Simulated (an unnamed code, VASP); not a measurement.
**CsBr: VASP beside the unnamed code**

Wanted: the spread between two codes on one cell, functional and k mesh. The cell is taken from a series of runs on this material, whose earlier steps may have relaxed, scaled, displaced or heated it; both programs get it as it stands.

Program: the unnamed code. Level of theory: plane waves, with VASP 6.6.1 beside it; BLYP with D3(BJ). Results are calculated unless marked as measured.

## Step 1: The structure

Symmetry: Pm-3m, No. 221, cubic system. Conventional cell: a = 4.326 Å, b = 4.326 Å, c = 4.326 Å, α = 90.00°, β = 90.00°, γ = 90.00°. Nearest to Cs lie 8 Br at 3.75 Å. Nearest to Br lie 8 Cs at 3.75 Å. Farther neighbours and most contacts between anions are not listed.

Structure file:

```cif
data_structure
_symmetry_space_group_name_H-M 'P 1'
_symmetry_Int_Tables_number 1
_cell_length_a 4.3256
_cell_length_b 4.3256
_cell_length_c 4.3256
_cell_angle_alpha 90.000
_cell_angle_beta 90.000
_cell_angle_gamma 90.000
_cell_volume 80.94
loop_
_atom_site_label
_atom_site_type_symbol
_atom_site_fract_x
_atom_site_fract_y
_atom_site_fract_z
_atom_site_occupancy
Cs1 Cs 0.00000 0.00000 0.00000 1
Br2 Br 0.50000 0.50000 0.50000 1
```

## Step 2: VASP: relaxation of cell and atoms, BLYP with D3(BJ)

The relaxed volume is the usual yardstick between codes: in a stiff, nearly cubic crystal its relative difference is about their pressure difference at one cell divided by the bulk modulus.

Lines of VASP's logs that name or quote its potential files are left out.

File INCAR:

```
SYSTEM = CsBr
  PREC = Accurate
  ENCUT = 600
  EDIFF = 1E-6
  ISMEAR = 0
  SIGMA = 0.02
  LREAL = .FALSE.
  LASPH = .TRUE.
  NELM = 100
  ALGO = Normal
  ISIF = 3
  LWAVE = .FALSE.
  LCHARG = .FALSE.
  GGA = B5
  ALDAX = 1.0
  AGGAX = 1.0
  AGGAC = 1.0
  ALDAC = 0.0
  IVDW = 12
  VDW_S6 = 1.0
  VDW_S8 = 2.6996
  VDW_A1 = 0.4298
  VDW_A2 = 4.2359
  IBRION = 2
  NSW = 80
  EDIFFG = -0.005
```

File POSCAR:

```
CsBr
1.0
    4.3256222200      0.0000000000      0.0000000000
    0.0000000000      4.3256222200      0.0000000000
    0.0000000000      0.0000000000      4.3256222200
Cs Br
1 1
Direct
    0.0000000000      0.0000000000      0.0000000000
    0.5000000000      0.5000000000      0.5000000000
```

File KPOINTS:

```
regular mesh
0
G
  6 6 6
  0 0 0
```

Potentials, in the order of the species: Cs_sv and Br (PBE family, release 64).

The run is started by

```console
$ mpirun -np 1 vasp_std > vasp.out
```

Numbers of over 12 decimals in the logs are rounded to 6 here.

The log of the run:

```text
[banner, memory and clock lines left out]
POSCAR found type information on POSCAR CsBr
 POSCAR found :  2 types and       2 ions
|                                                                             |
|                                                                             |
|     You enforced a specific xc type in the INCAR file but a different       |
|     [... a line on the potential file left out ...]
|     I HOPE YOU KNOW WHAT YOU ARE DOING!                                     |
|                                                                             |

 LDA part: xc-table for (Slater(with rela. corr.)+VWN5), standard interpolation
 POSCAR, INCAR and KPOINTS ok, starting setup
 FFT: planning ... GRIDC
 FFT: planning ... GRID_SOFT
 FFT: planning ... GRID
 WAVECAR not read
 entering main loop
N       E                     dE             d eps       ncg     rms          rms(c)
DAV:   1     0.102001652347E+03    0.10200E+03   -0.71716E+03   480   0.125E+03
DAV:   2     0.187026035005E+01   -0.10013E+03   -0.93383E+02   728   0.188E+02
DAV:   3    -0.573859073472E+01   -0.76089E+01   -0.75827E+01   608   0.588E+01
DAV:   4    -0.582072828749E+01   -0.82138E-01   -0.82110E-01   556   0.720E+00
DAV:   5    -0.582144469992E+01   -0.71641E-03   -0.71598E-03   604   0.665E-01    0.194E+00
DAV:   6    -0.553561574980E+01    0.28583E+00   -0.44553E-01   540   0.338E+00    0.113E+00
DAV:   7    -0.548519097052E+01    0.50425E-01   -0.20077E-01   588   0.234E+00    0.592E-01
DAV:   8    -0.548476757189E+01    0.42340E-03   -0.11892E-02   556   0.849E-01    0.956E-02
DAV:   9    -0.548484475738E+01   -0.77185E-04   -0.18737E-03   584   0.277E-01    0.780E-02
DAV:  10    -0.548492870100E+01   -0.83944E-04   -0.15375E-04   556   0.118E-01    0.914E-03
DAV:  11    -0.548493568383E+01   -0.69828E-05   -0.13548E-05   592   0.328E-02    0.377E-03
DAV:  12    -0.548493608252E+01   -0.39868E-06   -0.40932E-06   564   0.135E-02
   1 F= -.65426844E+01 E0= -.65426844E+01  d E =-.654268E+01
       N       E                     dE             d eps       ncg     rms          rms(c)
DAV:   1    -0.548386144108E+01    0.10742E-02   -0.28687E-03   500   0.343E-01    0.561E-02
DAV:   2    -0.548373393906E+01    0.12750E-03   -0.19586E-04   512   0.819E-02    0.222E-02
DAV:   3    -0.548370658685E+01    0.27352E-04   -0.85160E-05   508   0.538E-02    0.828E-03
DAV:   4    -0.548370670949E+01   -0.12263E-06   -0.27574E-06   532   0.109E-02
   2 F= -.65426983E+01 E0= -.65426983E+01  d E =-.139565E-04
       N       E                     dE             d eps       ncg     rms          rms(c)
DAV:   1    -0.548219598920E+01    0.15106E-02   -0.62638E-03   480   0.507E-01    0.824E-02
DAV:   2    -0.548191918542E+01    0.27680E-03   -0.42516E-04   504   0.121E-01    0.329E-02
DAV:   3    -0.548185909900E+01    0.60086E-04   -0.18756E-04   488   0.800E-02    0.125E-02
DAV:   4    -0.548185868697E+01    0.41202E-06   -0.60846E-06   532   0.161E-02
   3 F= -.65426925E+01 E0= -.65426925E+01  d E =-.812337E-05
[... lines that VASP prints between these steps are left out, but for these:]
 reached required accuracy - stopping structural energy minimisation
```

Hardware: 1 MPI rank of an x86-64 processor (model not recorded), shared host.

OUTCAR, selected parts (step 2):

```text
 ion  position               nearest neighbor table
   1  0.000  0.000  0.000-
   2  0.500  0.500  0.500-

----------------------------------------------------------------------------------------

  volume of cell :      80.9368

  direct lattice vectors                    reciprocal lattice vectors
     4.325622220  0.000000000  0.000000000     0.231180614  0.000000000  0.000000000
     0.000000000  4.325622220  0.000000000     0.000000000  0.231180614  0.000000000
     0.000000000  0.000000000  4.325622220     0.000000000  0.000000000  0.231180614

 Following reciprocal coordinates:
            Coordinates               Weight
  0.000000  0.000000  0.000000      1.000000
  0.166667  0.000000  0.000000      6.000000
  0.333333  0.000000  0.000000      6.000000
  0.500000  0.000000  0.000000      3.000000
  0.166667  0.166667  0.000000     12.000000
  0.333333  0.166667  0.000000     24.000000
  0.500000  0.166667  0.000000     12.000000
  0.333333  0.333333  0.000000     12.000000
  0.500000  0.333333  0.000000     12.000000
  0.500000  0.500000  0.000000      3.000000
  0.166667  0.166667  0.166667      8.000000
  0.333333  0.166667  0.166667     24.000000
  0.500000  0.166667  0.166667     12.000000
  0.333333  0.333333  0.166667     24.000000
  0.500000  0.333333  0.166667     24.000000
  0.500000  0.500000  0.166667      6.000000
  0.333333  0.333333  0.333333      8.000000
[...]
1     -19.8559      2.00000
      2     -12.4104      2.00000
      3      -6.6554      2.00000
      4      -6.5512      2.00000
      5      -6.4651      2.00000
      6      -0.5936      2.00000
      7      -0.2581      2.00000
      8      -0.1463      2.00000
      9       5.3912      0.00000
     10       5.4847      0.00000
     11       5.8544      0.00000
     12       8.3069      0.00000

 k-point     6 :       0.3333    0.1667    0.0000
  band No.  band energies     occupation
      1     -19.8325      2.00000
      2     -12.4026      2.00000
      3      -6.8292      2.00000
      4      -6.5822      2.00000
      5      -6.4212      2.00000
      6      -0.9678      2.00000
      7      -0.3467      2.00000
      8      -0.1966      2.00000
      9       5.7584      0.00000
     10       6.2608      0.00000
     11       7.0153      0.00000
     12       8.0511      0.00000

 k-point     7 :       0.5000    0.1667    0.0000
  band No.  band energies     occupation
      1     -19.8207      2.00000
      2     -12.3993      2.00000
      3      -6.9168      2.00000
      4      -6.5903      2.00000
      5      -6.3988      2.00000
      6      -1.1439      2.00000
      7      -0.3781      2.00000
      8      -0.2237      2.00000
      9       5.9513      0.00000
     10       6.7794      0.00000
     11       7.2486      0.00000
     12       8.1980      0.00000

 k-point     8 :       0.3333    0.3333    0.0000
  band No.  band energies     occupation
      1     -19.8108      2.00000
      2     -12.3643      2.00000
      3      -6.9275      2.00000
      4      -6.8270      2.00000
      5      -6.3863      2.00000
      6      -0.8197      2.00000
      7      -0.5237      2.00000
      8      -0.1481      2.00000
      9       5.5913      0.00000
     10       6.0574      0.00000
     11       7.4568      0.00000
     12       8.0682      0.00000

------------------------ aborting loop because EDIFF is reached ----------------------------------------

 Edisp (eV)   -1.06083

 E8    (eV) :    -0.8375

  FORCE on cell =-STRESS in cart. coord.  units (eV):
  Direction    XX          YY          ZZ          XY          YZ          ZX
  --------------------------------------------------------------------------------------
  augment   -19.58971   -19.58971   -19.58971     0.00000    -0.00000     0.00000
  -------------------------------------------------------------------------------------
  Total       0.00238     0.00238     0.00238    -0.00000    -0.00000    -0.00000
  in kB       0.04729     0.04729     0.04729    -0.00000    -0.00000    -0.00000
  external pressure =        0.05 kB  Pullay stress =        0.00 kB

 VOLUME and BASIS-vectors are now :
 -----------------------------------------------------------------------------
  energy-cutoff  :      600.00
  volume of cell :       80.68
      direct lattice vectors                 reciprocal lattice vectors
     4.321111916 -0.000000000 -0.000000000     0.231421916 -0.000000000  0.000000000
     0.000000000  4.321111916  0.000000000     0.000000000  0.231421916  0.000000000
    -0.000000000  0.000000000  4.321111916     0.000000000 -0.000000000  0.231421916

 POSITION                                       TOTAL-FORCE (eV/Angst)
 -----------------------------------------------------------------------------------
      0.00000      0.00000      0.00000        -0.000000      0.000000      0.000000
      2.16056      2.16056      2.16056         0.000000      0.000000      0.000000
 -----------------------------------------------------------------------------------
    total drift:                                0.000000      0.000000      0.000000

  FREE ENERGIE OF THE ION-ELECTRON SYSTEM (eV)
  ---------------------------------------------------
  free  energy   TOTEN  =        -6.5426924743 eV

  energy  without entropy=       -6.5426924743  energy(sigma->0) =       -6.54269247

 reached required accuracy - stopping structural energy minimisation

[... 12 further parts left out ...]
```

CONTCAR:

```
CsBr
   1.00000000000000
     4.3211119157711773   -0.0000000000000000   -0.0000000000000000
     0.0000000000000000    4.3211119157711773    0.0000000000000000
    -0.0000000000000000    0.0000000000000000    4.3211119157711773
  Cs              Br
     1     1
Direct
     0.0000000000000000    0.0000000000000000    0.0000000000000000
     0.5000000000000000    0.5000000000000000    0.5000000000000000
```

## Step 3: unnamed code: relaxation of cell and atoms, BLYP with D3(BJ)

The unnamed code runs on its default PAW (the set named soft_2) files.

The same cell, functional (in two slightly different forms), mesh and smearing now go to the unnamed code, which takes its cutoff from its data sets.

File input.yaml:

```yaml
crystal:
  lattice:
    - [4.32562222, 0.0, 0.0]
    - [0.0, 4.32562222, 0.0]
    - [0.0, 0.0, 4.32562222]
  atoms:
    - { symbol: Cs, position: [0.0, 0.0, 0.0] }
    - { symbol: Br, position: [0.5, 0.5, 0.5] }
kpoints:
  mp_grid: { grid: [6, 6, 6] }
hamiltonian:
  xc: blyp
  dispersion: d3bj
scf:
  occupations: { method: gaussian, width: 0.02 }
output:
  forces: true
  stress: true
  eigenvalues: true
relax:
  adjacent_minimum: "off"
  f_tol: 0.005
  max_steps: 60
  cell: { stress_tol: 0.03 }
```

The run is started by

```console
$ dft run input.yaml --threads 4 --pin off --max-ram 8192MiB --backend cpu --events-out ev --progress --plain --runs-dir out
```

The log of the run:

```text
Engine: dft, x86_64-unknown-linux-gnu
Pseudopotentials: kind: paw
Pseudopotential: Cs, paw, valence charge 9, recommended cutoff 420 eV (normal), Cs.paw
Pseudopotential: Br, paw, valence charge 7, recommended cutoff 420 eV (normal), Br.paw
Functional definition: BLYP
  parameter beta = 0.0042
  parameter a = 0.04918
  parameter b = 0.132
  parameter c = 0.2533
  parameter d = 0.349
  exchange = b88_x(beta = beta)
  correlation = lyp_c(a = a, b = b, c = c, d = d)
Crystal: 2 atoms, lattice volume = 80.937 Å³
Basis set: ecut = 420 eV, 1575 PW (Γ), exchange–correlation on 60×60×60 points (8 copies of the dense FFT grid, shifted against one another)
Bands: 12, of which v1, the nominal top of the filled ones, is band 8 counted from 1 (7 counted from 0)
Symmetry: 48 space group operations
Space group: Pm-3m (ITA 221), of the structure as read, at distance tolerance 4.3e-5 Å
k-points: 20 of 216
Non-local potential: Cs, projectors of the file, l = 0: 3, l = 1: 2, l = 2: 2, l = 3: 2
Non-local potential: Br, projectors of the file, l = 0: 2, l = 1: 2, l = 2: 2
PAW form: soft (Blöchl's): semilocal exchange-correlation on the pseudo side does not see the compensation charge
PAW frozen core: Cs, regenerated for the run's functional, and the local potential with it (the file was generated under x = pbe(κ = 0.804, μ = 0.219515), c = pbe(β = 0.066725))
PAW frozen core: Br, regenerated for the run's functional, and the local potential with it (the file was generated under x = pbe(κ = 0.804, μ = 0.219515), c = pbe(β = 0.066725))
PAW one-centre angular grid: Cs, 194 points (default); XC on 64 Gauss nodes
PAW one-centre angular grid: Br, 110 points (default); XC on 64 Gauss nodes
Initial density: superposition of atomic densities (neutral atoms: chi_scale 0, normalization atom), corrected by the library's trained network
Initial wavefunctions: pseudopotential atomic-orbital guess
Functional: x = b88, c = lyp
SCF iter   1: F=—  HF=-8488.825058 eV  |F-HF|=—  |Δ(HF+E_count)|=         —  Δρ=3.12e-3  dr2=8.78e-3  ethr=1.77e-3  ⟨swp⟩=8.2  Hψ=1754  notcnv=0
preconditioner: auto → Resta (q_TF=auto, 2.082 Å⁻¹)  ε∞=2.7  [insulator: Δε(μ)=4.543 eV  Ē_g=11.778 eV  σ=0.020 eV  W_gap=1.00  n_scr=18 (ndim 8)  ℏωp=15.4 eV  f_vac=0.000  D(μ)=0.00/eV (n_scr^D=0)  ε∞_Penn≈2.7]
SCF iter   2: F=—  HF=-8488.822386 eV  |F-HF|=—  |Δ(HF+E_count)|=   2.67e-3  Δρ=1.01e-3  dr2=5.67e-4  ethr=5.49e-5  ⟨swp⟩=2.6  Hψ=596  notcnv=0
SCF iter   3: F=—  HF=-8488.822221 eV  |F-HF|=—  |Δ(HF+E_count)|=   1.65e-4  Δρ=2.56e-4  dr2=2.45e-5  ethr=3.54e-6  ⟨swp⟩=2.4  Hψ=387  notcnv=0
SCF iter   4: F=—  HF=-8488.822388 eV  |F-HF|=—  |Δ(HF+E_count)|=   1.67e-4  Δρ=3.03e-5  dr2=6.74e-7  ethr=1.53e-7  ⟨swp⟩=2.0  Hψ=401  notcnv=0
iter 5 did not close the SCF: its close was put off for the readings that it lacked (scf_convergence_deferred on its scf_iter line)
SCF iter   5: F=-8488.822388 eV  HF=-8488.822388 eV  |F-HF|=1.60e-8  |Δ(HF+E_count)|=   1.96e-7  Δρ=4.55e-6  dr2=1.97e-8  ethr=4.22e-9  ⟨swp⟩=2.5  Hψ=390  notcnv=0
SCF iter   6: F=-8488.822388 eV  HF=-8488.822388 eV  |F-HF|=8.44e-10  |Δ(HF+E_count)|=   2.37e-8  Δρ=1.10e-6  dr2=1.47e-9  ethr=1.23e-10  ⟨swp⟩=2.9  Hψ=937  notcnv=0
SCF 1 converged in 6 iterations: F = -8488.822388 eV  dr2 = 1.47e-9
  greatest PAW one-centre occupation: 0.927 electrons in one spin orbital (limit 2), on the Cs atom at site 0 (counted from 0), in its partial waves of l = 0
relax step   1: F+E_penalty+E_count = -8488.82238799 eV  Δ(F+E_penalty+E_count) = +0.000e0 eV  max|allowed force component| = 7.108e-30 eV/Å  Δτ_max = 0.0000 Å  P = -0.107 GPa  Ω = 80.937 Å³  (6 SCF iters, dr2 threshold 1.00e-7 eV, accepted)
[...]
relax step   2: F+E_penalty+E_count = -8488.82252566 eV  Δ(F+E_penalty+E_count) = -1.377e-4 eV  max|allowed force component| = 2.772e-30 eV/Å  Δτ_max = 0.0000 Å  P = -0.064 GPa  Ω = 80.704 Å³  energy of the carried Pulay correction = +1.287e-5 eV  (4 SCF iters, dr2 threshold 2.89e-8 eV, accepted)
[...]
relax step   3: F+E_penalty+E_count = -8488.82261324 eV  Δ(F+E_penalty+E_count) = -8.758e-5 eV  max|allowed force component| = 6.677e-31 eV/Å  Δτ_max = 0.0000 Å  P = +0.001 GPa  Ω = 80.360 Å³  energy of the carried Pulay correction = +3.199e-5 eV  (4 SCF iters, dr2 threshold 1.03e-8 eV, accepted)
[...]
relax step   4: F+E_penalty+E_count = -8488.82258154 eV  Δ(F+E_penalty+E_count) = +3.170e-5 eV  max|allowed force component| = 6.600e-31 eV/Å  Δτ_max = 0.0000 Å  P = +0.001 GPa  Ω = 80.360 Å³  stress off target by 1.04e-3 GPa  SCF on the basis re-selected at this cell (its energy is not comparable with the rows above)  (5 SCF iters)
basis re-selected at this cell: Δ(F+E_penalty+E_count) = +3.170e-5 eV, ΔP = +0.000 GPa vs the last step (what re-selecting the basis moved, of the pressure what is left beyond the Pulay correction that the steps carried, after the strain that the cell walked since its last selection, with what the two solves' SCF thresholds leave and, on support functions, any second-order correction that the steps lacked; it is no m [...]
SCF converged after 5 iterations
Free energy (F): -8488.822582 eV
Harris-Foulkes:  -8488.822582 eV  (|F-HF|=7.28e-12)
Internal energy: -8488.822582 eV  (E = F + TS)
E sigma→0 (E₀):  -8488.822582 eV
Fermi energy:    5.510051 eV
--- Per-component energies (eV) ---
  E_band       = -54.887819
  E_kinetic    = 277.694814
  E_local      = -424.340417  (includes V_loc(G=0)·N_el)
  E_nonlocal   = 101.900585
  E_hartree    = 125.014187
  E_xc         = -437.121484
  E_vxc        = -226.785604  (∫ρ·V_xc dr)
  E_paw        = -7347.082111  (= ΣΔE_a)
  E_vpaw       = -33.385573  (= ΣTr[D̂ρ^β])
  E_aug_tail   = -0.000002  (compensation charges beyond the density's cutoff)
  E_ewald      = -783.984059
  E_disp       = -1.064985  (pairwise vdW)
  E_core_change = 0.160890  (= ΣΔE_core)
  E_smearing   = -0.000000  (= −TS)
  E_closure    = -0.000000  (closes the sum)
  Σ components = -8488.822582   (vs F -8488.822582, Δ=0.00e0)
--- Forces (eV/Å), atoms counted from 1 ---
  atom   1  Cs     0.00000000     0.00000000    -0.00000000
  atom   2  Br    -0.00000000     0.00000000     0.00000000
  max |Σ_I F_I| component: 1.31e-30 eV/Å
--- Stress (GPa, compression-positive) ---
        0.001043      -0.000000       0.000000
       -0.000000       0.001043       0.000000
        0.000000       0.000000       0.001043
  P = ⅓ Tr σ = 0.0010 GPa (0.010 kbar)
--- Band table (eV; the first three rows and the last of 20) ---
  k-point 0: bands = [... 4 lower, -3.1720, 3.2562, 3.2562, 3.2562, 7.7632, 8.2553, 8.2553, 12.2928]
  k-point 1: bands = [... 4 lower, -3.1482, 2.8694, 3.2097, 3.2097, 8.4008, 8.4242, 8.8338, 12.1439]
  k-point 2: bands = [... 4 lower, -3.0995, 2.2581, 3.1135, 3.1135, 8.8699, 9.7116, 10.1747, 12.0328]
  k-point 19: bands = [... 4 lower, -3.5534, 2.1490, 2.1490, 2.1490, 11.5183, 11.5183, 11.5183, 12.4184]
--- Relaxed structure (3 steps of the walk, 3 accepted, 1 SCFs on fresh bases) ---
  F+E_penalty+E_count = -8488.82258154 eV   max|allowed force component| = 6.600e-31 eV/Å   (the final SCF, on the basis selected at the relaxed cell)
  cell:  # Å, volume = 80.3599 Å³
    - [4.315322, 0, 0]
    - [0, 4.315322, 0.0]
    - [0, 0.0, 4.315322]
  atoms:
    - { symbol: Cs, position: [0, 0, 0] }
    - { symbol: Br, position: [0.5, 0.5, 0.5] }
```

Elapsed: 1.1 s, on 4 threads of Intel Xeon 6975P-C (Granite Rapids), shared host; peak memory 0.42 GiB.

## Step 4: Differences

Known differences besides the potentials themselves: the cutoff is 420 eV in the unnamed code and 600 eV in VASP; the unnamed code makes its cores anew for this functional, VASP keeps those of its PBE data sets; VASP's log shows a relativistic correction to its local exchange, the unnamed code's none; the unnamed code adds a Pulay correction to the stress that steers its cell, VASP none. Total energies have different zeros and are not compared.

Compared:

| quantity | unnamed code | VASP | difference |
| --- | --- | --- | --- |
| volume (Å³) | 80.36 | 80.68 | -0.40 % |
| edge a after relaxation, in the typed setting (Å) | 4.315 | 4.321 | -0.13 % |

## Step 5: Summary of results

```yaml
difference_in_volume_relaxation_of_cell_and_atoms_blyp_with_d3_bj: -0.40 %
```

The difference in volume is -0.40 % (relaxation of cell and atoms, BLYP with D3(BJ)), within the 1.2 % picked in this series as the mark of a large difference, as far as the stopping tolerances let one tell. Such differences can come from data sets, numerical settings and the points named under the comparisons, not from the functional's error against experiment.

[Lines on the potential files, build, host, timing and source positions are cut from VASP's logs without a mark.]

[Logs are printed without paths, hosts, clocks, repeated set-up lines and the standing remarks that a program may print on its own settings, such as how far it seeks lower states.]

[Hosts, paths, dates, database ids (printed as entryN), source tags and the programs' standing remarks are cut or masked in the printed files.]

[VASP runs that did not converge can be left out without a line of their own.]
